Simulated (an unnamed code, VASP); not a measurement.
Mg3Fe: VASP beside the unnamed code

Contents of run.py:

```python
from ase.calculators.vasp import Vasp
from ase.dft.bandgap import bandgap
from ase.spacegroup import crystal

atoms = crystal(
    ['Fe', 'Mg', 'Mg', 'Mg'],
    basis=[[0.0, 0.0, 0.158813], [0.0, 0.5, 0.857841], [0.5, 0.5, 0.320174], [0.5, 0.0, 0.663173]],
    spacegroup=25,
    setting=1,
    cellpar=[2.933391, 4.669568, 5.148822, 90.0, 90.0, 90.0],
    primitive_cell=True,
)
atoms.set_initial_magnetic_moments([3.0, 0.0, 0.0, 0.0])
calc = Vasp(
    directory='calc',
    xc='pbe',
    pp='PBE',
    setups='recommended',
    prec='Accurate',
    encut=520,
    ediff=1e-07,
    ismear=0,
    sigma=0.1,
    lreal=False,
    lasph=True,
    nelm=120,
    algo='Normal',
    isif=2,
    lwave=False,
    lcharg=False,
    ispin=2,
    lorbit=11,
    lmaxmix=4,
    kpts=[9, 6, 5],
    gamma=True,
)
atoms.calc = calc

print('energy (eV):', atoms.get_potential_energy())
print('free energy (eV):', atoms.get_potential_energy(force_consistent=True))
print('forces (eV/A):')
print(atoms.get_forces())
print('stress (eV/A^3, Voigt):', atoms.get_stress())
print('Fermi level (eV):', calc.get_fermi_level())
print('moment (muB):', atoms.get_magnetic_moment())
print('site moments (muB):', atoms.get_magnetic_moments())
gap, top, bottom = bandgap(calc)
print('band gap (eV):', gap, 'from (spin, k, band)', top, 'to', bottom)
```

The input input.yaml:

```yaml
crystal:
  lattice:
    - [2.933391, 0.0, 0.0]
    - [0.0, 4.669568, 0.0]
    - [0.0, 0.0, 5.148822]
  atoms:
    - { symbol: Fe, position: [0.0, 0.0, 0.158813], spin: 3.0 }
    - { symbol: Mg, position: [0.0, 0.5, 0.857841] }
    - { symbol: Mg, position: [0.5, 0.5, 0.320174] }
    - { symbol: Mg, position: [0.5, 0.0, 0.663173] }
hamiltonian:
  xc: pbe
  pseudopotentials: { kind: paw }
magnetization:
  spin_polarized: true
kpoints:
  mp_grid: { grid: [9, 6, 5] }
scf:
  occupations: { method: gaussian, width: 0.1 }
output:
  forces: true
  stress: true
  eigenvalues: true
```

The cell comes from a database or a generator and needn't be the stable form of this composition.

Alike in both runs: task single point; functional PBE; k mesh 9 × 6 × 5; occupations gaussian, width 0.1 eV; collinear spin, ferromagnetic start.

|  | VASP | unnamed code |
| --- | --- | --- |
| version | VASP 6.6.1 | unnamed code |
| potentials or method | VASP PAW PBE potentials, release 64 (Fe, Mg) | unnamed-code PAW |
| plane-wave cutoff (eV) | 520 | 420 |
| valence electrons in the cell | 14 | 46 |

|  | VASP | unnamed code | unnamed code less VASP |
| --- | --- | --- | --- |
| gap on the k mesh at the Fermi level (eV) | none | none | - |
| pressure (GPa) | 3.0 | 3.1 | +0.07 |
| largest component of the traceless stress (GPa) | 1.13 | 1.19 | +0.062 |
| rms of the force components (eV/Å) | 0.071 | 0.069 | -0.0020 |
| net moment per atom (μB) | 0.58 | 0.58 | +0.003 |
| size of the moment on the site where the two differ most (μB) | 2.45 | 2.49 | +0.035 |

Site moments also hang on the region over which each program counts them. Atom by atom the forces differ by 0.002 eV/Å (rms over components). A gap of «none» marks a metal or a gap that the smearing closes. The two sets of potentials don't hold the same shells in valence.

How long it took:

|  | VASP | unnamed code |
| --- | --- | --- |
| wall time | not given | 17 s |
| run on | 1 core | 2 threads |
| processor | Intel Xeon Platinum 8375C (Ice Lake) | Intel Xeon Platinum 8488C (Sapphire Rapids) |
| launch command | `python run.py` | `dft run input.yaml --threads 2 --pin off --max-ram 5632MiB --backend cpu --events-out ev --progress --plain --runs-dir out` |

Each run was timed once on a host shared with other jobs, which can slow it. A time includes anything else that the run computed. The unnamed code was a development build.
